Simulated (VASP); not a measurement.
# KCaCl3 (Pm-3m) in VASP: notebook

Runs on KCaCl3. Level: PBEsol. Tasks: single point.

All numbers are computed with VASP 6.6.1; they aren't measurements. Logs are shortened: lines on timing, memory, paths and dates and some standing lists are left out, and cuts for length are marked.

### 1 The structure

The structure is cubic, space group Pm-3m (No. 221). The conventional cell has a = 5.534 Å, b = 5.534 Å, c = 5.534 Å, α = 90.00°, β = 90.00°, γ = 90.00°. K (site symmetry m-3m) has 12 Cl at 3.91 Å as nearest neighbours. Ca (site symmetry m-3m) is surrounded by 6 Cl at 2.77 Å. Around Cl (site symmetry 4/mmm) lie 2 Ca at 2.77 Å.

The cell comes from a database or a generator and needn't be the stable form of this composition.

### 2 Single point, PBEsol

Contents of INCAR:

```
ALGO = Normal
EDIFF = 1E-6
ENCUT = 520
GGA = PS
ISIF = 2
ISMEAR = 0
LASPH = True
LCHARG = False
LREAL = False
LWAVE = False
NBANDS = 28
NELM = 100
PREC = Accurate
SIGMA = 0.01
```

Contents of KPOINTS:

```
k-points
0
Gamma
  3 3 3
```

Contents of POSCAR:

```
KCaCl3
1.0
    5.5336767587      0.0000000000      0.0000000000
    0.0000000000      5.5336767587      0.0000000000
    0.0000000000      0.0000000000      5.5336767587
K Ca Cl
1 1 3
Direct
    0.0000000000      0.0000000000      0.0000000000
    0.5000000000      0.5000000000      0.5000000000
    0.0000000000      0.5000000000      0.5000000000
    0.5000000000      0.0000000000      0.5000000000
    0.5000000000      0.5000000000      0.0000000000
```

Potentials or basis: VASP PAW PBE potentials, release 64 (K_sv, Ca_sv, Cl).

The run is started by

```sh
$ cat potpaw_PBE.64/K_sv/POTCAR potpaw_PBE.64/Ca_sv/POTCAR potpaw_PBE.64/Cl/POTCAR > POTCAR
$ mpirun -np 1 vasp_std > vasp.out
```

OUTCAR:

```text
EDIFF = 1E-6
   ENCUT = 520
   GGA = PS
   ISIF = 2
   ISMEAR = 0
   LASPH = True
   LREAL = False
   NELM = 100
   PREC = Accurate

 ion  position               nearest neighbor table
   1  0.000  0.000  0.000-
   2  0.500  0.500  0.500-   3 2.77   4 2.77   5 2.77   5 2.77   4 2.77   3 2.77
   3  0.000  0.500  0.500-   2 2.77   2 2.77
   4  0.500  0.000  0.500-   2 2.77   2 2.77
   5  0.500  0.500  0.000-   2 2.77   2 2.77

  LATTYP: Found a simple cubic cell.
 ALAT       =     5.5336767587

  Lattice vectors:

 A1 = (   5.5336767587,   0.0000000000,   0.0000000000)
 A2 = (   0.0000000000,   5.5336767587,   0.0000000000)
 A3 = (   0.0000000000,   0.0000000000,   5.5336767587)

Analysis of symmetry for initial positions (statically):
=====================================================================
 Subroutine PRICEL returns:
 Original cell was already a primitive cell.

 Routine SETGRP: Setting up the symmetry group for a
 simple cubic supercell.

 Subroutine GETGRP returns: Found 48 space group operations
 (whereof 48 operations were pure point group operations)
 out of a pool of 48 trial point group operations.

The static configuration has the point symmetry O_h .

Analysis of symmetry for dynamics (positions and initial velocities):
=====================================================================
 Subroutine PRICEL returns:
 Original cell was already a primitive cell.

 Routine SETGRP: Setting up the symmetry group for a
 simple cubic supercell.

 Subroutine GETGRP returns: Found 48 space group operations
 (whereof 48 operations were pure point group operations)
 out of a pool of 48 trial point group operations.

The dynamic configuration has the point symmetry O_h .

 Subroutine INISYM returns: Found 48 space group operations
 (whereof 48 operations are pure point group operations),
 and found     1 'primitive' translations

----------------------------------------------------------------------------------------

                                     Primitive cell

  volume of cell :     169.4499

  direct lattice vectors                    reciprocal lattice vectors
     5.533676759  0.000000000  0.000000000     0.180711676  0.000000000  0.000000000
     0.000000000  5.533676759  0.000000000     0.000000000  0.180711676  0.000000000
     0.000000000  0.000000000  5.533676759     0.000000000  0.000000000  0.180711676

  length of vectors
     5.533676759  5.533676759  5.533676759     0.180711676  0.180711676  0.180711676

  position of ions in fractional coordinates (direct lattice)
     0.000000000  0.000000000  0.000000000
     0.500000000  0.500000000  0.500000000
     0.000000000  0.500000000  0.500000000
     0.500000000  0.000000000  0.500000000
     0.500000000  0.500000000  0.000000000

  ion indices of the primitive-cell ions
   primitive index   ion index
                 1           1
                 2           2
                 3           3
                 4           4
                 5           5

----------------------------------------------------------------------------------------

 KPOINTS: k-points

Automatic generation of k-mesh.
 Grid dimensions read from file:
 generate k-points for:    3    3    3

 Generating k-lattice:

  Cartesian coordinates                     Fractional coordinates (reciprocal lattice)
     0.060237225  0.000000000  0.000000000     0.333333333  0.000000000  0.000000000
     0.000000000  0.060237225  0.000000000     0.000000000  0.333333333  0.000000000
     0.000000000  0.000000000  0.060237225     0.000000000  0.000000000  0.333333333

  Length of vectors
     0.060237225  0.060237225  0.060237225

  Shift w.r.t. Gamma in fractional coordinates (k-lattice)
     0.000000000  0.000000000  0.000000000

 Subroutine IBZKPT returns following result:
 ===========================================

 Found      4 irreducible k-points:

 Following reciprocal coordinates:
            Coordinates               Weight
  0.000000  0.000000  0.000000      1.000000
  0.333333  0.000000  0.000000      6.000000
  0.333333  0.333333  0.000000     12.000000
  0.333333  0.333333  0.333333      8.000000
   k-points           NKPTS =      4   k-points in BZ     NKDIM =      4   number of bands    NBANDS=     28
   number of dos      NEDOS =    301   number of ions     NIONS =      5
   total plane-waves  NPLWV =  74088
   dimension x,y,z NGX =    42 NGY =   42 NGZ =   42
   dimension x,y,z NGXF=    84 NGYF=   84 NGZF=   84
   ions per type =               1   1   3
   NGX,Y,Z   is equivalent  to a cutoff of  12.62, 12.62, 12.62 a.u.
   NGXF,Y,Z  is equivalent  to a cutoff of  25.24, 25.24, 25.24 a.u.
 SYSTEM =  unknown system
   PREC   = accura    normal or accurate (medium, high low for compatibility)
   ISTART =      0    job   : 0-new  1-cont  2-samecut
   ICHARG =      2    charge: 1-file 2-atom 10-const
   ISPIN  =      1    spin polarized calculation?
   LNONCOLLINEAR =      F non collinear calculations
   LSORBIT =      F    spin-orbit coupling
   LASPH  =      T    aspherical Exc in radial PAW
   ENCUT  =  520.0 eV  38.22 Ry    6.18 a.u.  10.29 10.29 10.29*2*pi/ulx,y,z
   NELM   =    100;   NELMIN=  2; NELMDL= -5     # of ELM steps
   EDIFF  = 0.1E-05   stopping-criterion for ELM
   LREAL  =      F    real-space projection
   EDIFFG = 0.1E-04   stopping-criterion for IOM
   NSW    =      0    number of steps for IOM
   IBRION =     -1    ionic relax: 0-MD 1-quasi-New 2-CG
   NFREE  =      0    steps in history (QN), initial steepest desc. (CG)
   ISIF   =      2    stress and relaxation
   ISYM   =      2    0-nonsym 1-usesym 2-fastsym
   POTIM  = 0.5000    time-step for ionic-motion
   TEBEG  =    0.0;   TEEND  =   0.0 temperature during run
   PSTRESS=    0.0 pullay stress
   NELECT =      40.0000    total number of electrons
   NUPDOWN=      -1.0000    fix difference up-down
   EMIN   =  10.00;   EMAX   =-10.00  energy-range for DOS
   EFERMI =   0.00;   METHOD = LEGACY
   ISMEAR =     0;   SIGMA  =   0.01  broadening in eV -4-tet -1-fermi 0-gaus
   EFERMI_NEDOS =   21; number of points for ismear=-14 and -15
   IALGO  =     38    algorithm
   IMIX   =      4    mixing-type and parameters
     AMIX     =   0.40;   BMIX     =  1.00
     AMIX_MAG =   1.60;   BMIX_MAG =  1.00
  volume/ion in A,a.u.               =      33.89       228.70
  Fermi-wavevector in a.u.,A,eV,Ry     =   1.011768  1.911965 13.927943  1.023675
  Thomas-Fermi vector in A             =   2.144838
   LORBIT       =      0    0 simple, 1 ext, 2 COOP (PROOUT), +10 PAW based schemes
   GGA     = PS    functional components
   LHFCALC =     F    Hartree Fock is set to
   AEXX    =    0.0000 exact exchange contribution
   IVDW    =     0    specifies the selected vdW correction
   LEPSILON=     F    determine dielectric tensor
   LRPA    =     F    only Hartree local field effects (RPA)
 non-spin polarized calculation
 Gauss-broadening in eV      SIGMA  =   0.01
  energy-cutoff  :      520.00
  volume of cell :      169.45
 maximum number of plane-waves:      4572
 NGX is ok and might be reduce to    42
   NGX = 21   NGY = 21   NGZ = 21

 number of electron      39.9999979 magnetization

 Free energy of the ion-electron system (eV)
  ---------------------------------------------------
  ext. energy  EPLUGINS =         0.00000000
  ---------------------------------------------------
  free energy    TOTEN  =       -20.06031276 eV

  energy without entropy =      -20.06031276  energy(sigma->0) =      -20.06031276

 E-fermi :  -1.4908     XC(G=0):  -7.3877

 val. band max:       -1.6552764826   @ k =   0.3333   0.3333   0.3333
 cond. band min:       2.9543764979   @ k =   0.0000   0.0000   0.0000
 fundamental gap:      4.6096529805
 Fermi energy:        -1.4908259598

 k-point     1 :       0.0000    0.0000    0.0000
  band No.  band energies     occupation
      1     -39.8099      2.00000
      2     -29.9005      2.00000
      3     -20.9133      2.00000
      4     -20.9133      2.00000
      5     -20.9133      2.00000
      6     -14.2286      2.00000
[... 20 lines left out ...]
     27       5.5508      0.00000
     28       5.5508      0.00000

 k-point     2 :       0.3333    0.0000    0.0000
  band No.  band energies     occupation
      1     -39.8098      2.00000
      2     -29.9005      2.00000
      3     -20.9310      2.00000
      4     -20.9131      2.00000
      5     -20.9131      2.00000
      6     -14.1681      2.00000
[... 20 lines left out ...]
     27       5.8680      0.00000
     28       6.1793      0.00000

 k-point     3 :       0.3333    0.3333    0.0000
  band No.  band energies     occupation
      1     -39.8097      2.00000
      2     -29.9004      2.00000
      3     -20.9308      2.00000
      4     -20.9308      2.00000
      5     -20.9130      2.00000
      6     -14.0873      2.00000
[... 20 lines left out ...]
     27       6.3671      0.00000
     28       6.5996      0.00000

 k-point     4 :       0.3333    0.3333    0.3333
  band No.  band energies     occupation
      1     -39.8096      2.00000
      2     -29.9003      2.00000
      3     -20.9306      2.00000
      4     -20.9305      2.00000
      5     -20.9305      2.00000
      6     -13.9997      2.00000
[... 20 lines left out ...]
     27       6.1377      0.00000
     28       6.7174      0.00000

------------------------ aborting loop because EDIFF is reached ----------------------------------------

  FORCE on cell =-STRESS in cart. coord.  units (eV):
  Direction    XX          YY          ZZ          XY          YZ          ZX
  --------------------------------------------------------------------------------------
  -------------------------------------------------------------------------------------
  Total       -2.6363602     -2.6363602     -2.6363602      0.0000000      0.0000000     -0.0000000
  in kB      -24.9272266    -24.9272266    -24.9272266      0.0000000      0.0000000     -0.0000000
  external PRESSURE =     -24.9272266 kB  Pullay stress =       0.0000000 kB

 VOLUME and BASIS-vectors are now :
 -----------------------------------------------------------------------------
  energy-cutoff  :      520.00
  volume of cell :      169.45
      direct lattice vectors                 reciprocal lattice vectors
     5.533676759  0.000000000  0.000000000     0.180711676  0.000000000  0.000000000
     0.000000000  5.533676759  0.000000000     0.000000000  0.180711676  0.000000000
     0.000000000  0.000000000  5.533676759     0.000000000  0.000000000  0.180711676

 POSITION                                       TOTAL-FORCE (eV/Angst)
 -----------------------------------------------------------------------------------
      0.00000      0.00000      0.00000         0.000000      0.000000      0.000000
      2.76684      2.76684      2.76684         0.000000      0.000000      0.000000
      0.00000      2.76684      2.76684         0.000000      0.000000      0.000000
      2.76684      0.00000      2.76684         0.000000      0.000000      0.000000
      2.76684      2.76684      0.00000         0.000000      0.000000      0.000000
 -----------------------------------------------------------------------------------
    total drift:                                0.000000     -0.000000     -0.000000

  FREE ENERGIE OF THE ION-ELECTRON SYSTEM (eV)
  ---------------------------------------------------
  free  energy   TOTEN  =       -20.0603127579 eV

  energy  without entropy=      -20.0603127579  energy(sigma->0) =      -20.06031276
```

Wall time 45 s (1 thread of Intel Xeon 8259CL, shared host); peak memory 0.22 GiB.

What came out:

- Free energy: -20.0603 eV
- Pressure: -2.5 GPa
- Band gap on the k mesh: 4.61 eV, indirect (least direct gap 4.77 eV)

Caveat: the PAW data sets were made with another functional, which shifts forces and pressure a little; an odd mesh through Γ misses points on the zone boundary, where band edges often lie. As with any semilocal functional, this PBEsol gap is likely too small.

### 3 Single point, PBEsol

This run uses another cell than the first one, of 35.15 Å³/atom, 1.037 times its volume.

Contents of INCAR:

```
  PREC = Accurate
  ENCUT = 520
  EDIFF = 1E-6
  ISMEAR = 0
  SIGMA = 0.01
  LREAL = F
  LASPH = T
  NELM = 100
  ALGO = Normal
  ISIF = 2
  LWAVE = F
  LCHARG = F
  GGA = PS
  NBANDS = 28
```

Contents of KPOINTS:

```
regular mesh
0
Gamma
  3 3 3
```

POSCAR, as its differences from that of step 2:

```diff
@@ -2,5 +2,5 @@
 1.0
-    5.5336767587      0.0000000000      0.0000000000
-    0.0000000000      5.5336767587      0.0000000000
-    0.0000000000      0.0000000000      5.5336767587
+    5.6011672731      0.0000000000      0.0000000000
+    0.0000000000      5.6011672731      0.0000000000
+    0.0000000000      0.0000000000      5.6011672731
 K Ca Cl
```

Potentials or basis: VASP PAW PBE potentials, release 64 (K_sv, Ca_sv, Cl).

The run is started by

```sh
$ cat potpaw_PBE.64/K_sv/POTCAR potpaw_PBE.64/Ca_sv/POTCAR potpaw_PBE.64/Cl/POTCAR > POTCAR
$ mpirun -np 1 vasp_std > vasp.out
```

OUTCAR:

```text
PREC = Accurate
   ENCUT = 520
   EDIFF = 1E-6
   ISMEAR = 0
   LREAL = F
   LASPH = T
   NELM = 100
   ISIF = 2
   GGA = PS

 ion  position               nearest neighbor table
   1  0.000  0.000  0.000-
   2  0.500  0.500  0.500-   3 2.80   4 2.80   5 2.80   5 2.80   4 2.80   3 2.80
   3  0.000  0.500  0.500-   2 2.80   2 2.80
   4  0.500  0.000  0.500-   2 2.80   2 2.80
   5  0.500  0.500  0.000-   2 2.80   2 2.80

  LATTYP: Found a simple cubic cell.
 ALAT       =     5.6011672731

  Lattice vectors:

 A1 = (   5.6011672731,   0.0000000000,   0.0000000000)
 A2 = (   0.0000000000,   5.6011672731,   0.0000000000)
 A3 = (   0.0000000000,   0.0000000000,   5.6011672731)

Analysis of symmetry for initial positions (statically):
=====================================================================
 Subroutine PRICEL returns:
 Original cell was already a primitive cell.

 Routine SETGRP: Setting up the symmetry group for a
 simple cubic supercell.

 Subroutine GETGRP returns: Found 48 space group operations
 (whereof 48 operations were pure point group operations)
 out of a pool of 48 trial point group operations.

The static configuration has the point symmetry O_h .

Analysis of symmetry for dynamics (positions and initial velocities):
=====================================================================
 Subroutine PRICEL returns:
 Original cell was already a primitive cell.

 Routine SETGRP: Setting up the symmetry group for a
 simple cubic supercell.

 Subroutine GETGRP returns: Found 48 space group operations
 (whereof 48 operations were pure point group operations)
 out of a pool of 48 trial point group operations.
[... 101 lines left out ...]
   ISMEAR =     0;   SIGMA  =   0.01  broadening in eV -4-tet -1-fermi 0-gaus
   EFERMI_NEDOS =   21; number of points for ismear=-14 and -15
   IALGO  =     38    algorithm
   IMIX   =      4    mixing-type and parameters
     AMIX     =   0.40;   BMIX     =  1.00
     AMIX_MAG =   1.60;   BMIX_MAG =  1.00
  volume/ion in A,a.u.               =      35.15       237.17
  Fermi-wavevector in a.u.,A,eV,Ry     =   0.999577  1.888927 13.594320  0.999154
  Thomas-Fermi vector in A             =   2.131876
   LORBIT       =      0    0 simple, 1 ext, 2 COOP (PROOUT), +10 PAW based schemes
   GGA     = PS    functional components
   LHFCALC =     F    Hartree Fock is set to
   AEXX    =    0.0000 exact exchange contribution
   IVDW    =     0    specifies the selected vdW correction
   LEPSILON=     F    determine dielectric tensor
   LRPA    =     F    only Hartree local field effects (RPA)
 non-spin polarized calculation
 Gauss-broadening in eV      SIGMA  =   0.01
  energy-cutoff  :      520.00
  volume of cell :      175.73
 maximum number of plane-waves:      4739
 NGX is ok and might be reduce to    42
   NGX = 21   NGY = 21   NGZ = 21

 number of electron      39.9999987 magnetization

 Free energy of the ion-electron system (eV)
  ---------------------------------------------------
  ext. energy  EPLUGINS =         0.00000000
  ---------------------------------------------------
  free energy    TOTEN  =       -19.95476661 eV

  energy without entropy =      -19.95476661  energy(sigma->0) =      -19.95476661

 E-fermi :  -1.6414     XC(G=0):  -7.2386

 val. band max:       -1.8020536496   @ k =   0.3333   0.3333   0.3333
 cond. band min:       2.7253642423   @ k =   0.0000   0.0000   0.0000
 fundamental gap:      4.5274178918
 Fermi energy:        -1.6414438876

 k-point     1 :       0.0000    0.0000    0.0000
  band No.  band energies     occupation
      1     -40.1352      2.00000
      2     -30.1326      2.00000
      3     -21.2230      2.00000
      4     -21.2230      2.00000
      5     -21.2230      2.00000
      6     -14.3187      2.00000
[... 113 lines left out ...]
     27       5.8414      0.00000
     28       6.3970      0.00000

------------------------ aborting loop because EDIFF is reached ----------------------------------------

  FORCE on cell =-STRESS in cart. coord.  units (eV):
  Direction    XX          YY          ZZ          XY          YZ          ZX
  --------------------------------------------------------------------------------------
  -------------------------------------------------------------------------------------
  Total       -3.2591718     -3.2591718     -3.2591718     -0.0000000      0.0000000      0.0000000
  in kB      -29.7154431    -29.7154431    -29.7154431     -0.0000000      0.0000000      0.0000000
  external PRESSURE =     -29.7154431 kB  Pullay stress =       0.0000000 kB

 VOLUME and BASIS-vectors are now :
 -----------------------------------------------------------------------------
  energy-cutoff  :      520.00
  volume of cell :      175.73
      direct lattice vectors                 reciprocal lattice vectors
     5.601167273  0.000000000  0.000000000     0.178534215  0.000000000  0.000000000
     0.000000000  5.601167273  0.000000000     0.000000000  0.178534215  0.000000000
     0.000000000  0.000000000  5.601167273     0.000000000  0.000000000  0.178534215

 POSITION                                       TOTAL-FORCE (eV/Angst)
 -----------------------------------------------------------------------------------
      0.00000      0.00000      0.00000         0.000000      0.000000      0.000000
      2.80058      2.80058      2.80058         0.000000      0.000000      0.000000
      0.00000      2.80058      2.80058         0.000000      0.000000      0.000000
      2.80058      0.00000      2.80058         0.000000      0.000000      0.000000
      2.80058      2.80058      0.00000         0.000000      0.000000      0.000000
 -----------------------------------------------------------------------------------
    total drift:                                0.000000     -0.000000     -0.000000

  FREE ENERGIE OF THE ION-ELECTRON SYSTEM (eV)
  ---------------------------------------------------
  free  energy   TOTEN  =       -19.9547666132 eV

  energy  without entropy=      -19.9547666132  energy(sigma->0) =      -19.95476661
```

It took 37 s on 1 thread of Intel Xeon 8259CL, shared host; peak memory 0.22 GiB.

Results:

```
Free energy            : -19.9548 eV
Pressure               : -3.0 GPa
Band gap on the k mesh : 4.53 eV, indirect (least direct gap 4.69 eV)
```

Caveat: the PAW data sets were made with another functional, which shifts forces and pressure a little; an odd mesh through Γ misses points on the zone boundary, where band edges often lie.
